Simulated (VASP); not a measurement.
Energy against volume of BP (zinc blende). All values below come from TPSS meta-GGA, VASP's PBE PAW potentials (set 64) (plane waves; VASP 6.6.1).

```json
[
 {"V (Å³/atom)": "11.030", "E (eV/atom)": "-9.36920"},
 {"V (Å³/atom)": "11.382", "E (eV/atom)": "-9.38728"},
 {"V (Å³/atom)": "11.734", "E (eV/atom)": "-9.39303"},
 {"V (Å³/atom)": "12.086", "E (eV/atom)": "-9.38808"},
 {"V (Å³/atom)": "12.438", "E (eV/atom)": "-9.37388"}
]
```

### Question
Fit a third-order Birch-Murnaghan equation of state.

### Answer

```json
{
  "volume_per_atom": "11.74 Å³/atom",
  "bulk_modulus": "162 GPa",
  "pressure_derivative_of_the_bulk_modulus": "3.79",
  "lattice_constant_a": "4.545 Å"
}
```

Measured: bulk modulus 176 GPa at 0 K (computed value off by -8.5 %), as given by Tamar Goldzak et al., The Journal of Chemical Physics (2022), arXiv:2208.04865 [0 K, zero-point effect removed]; a 4.525 Å at 0 K (computed value off by +0.4 %), as given by Daniel Mejia-Rodriguez et al., Physical Review B (2018), arXiv:1807.09216 [static lattice: zero-point anharmonic expansion removed].

The compound is BP in the zinc blende structure. It was relaxed first.
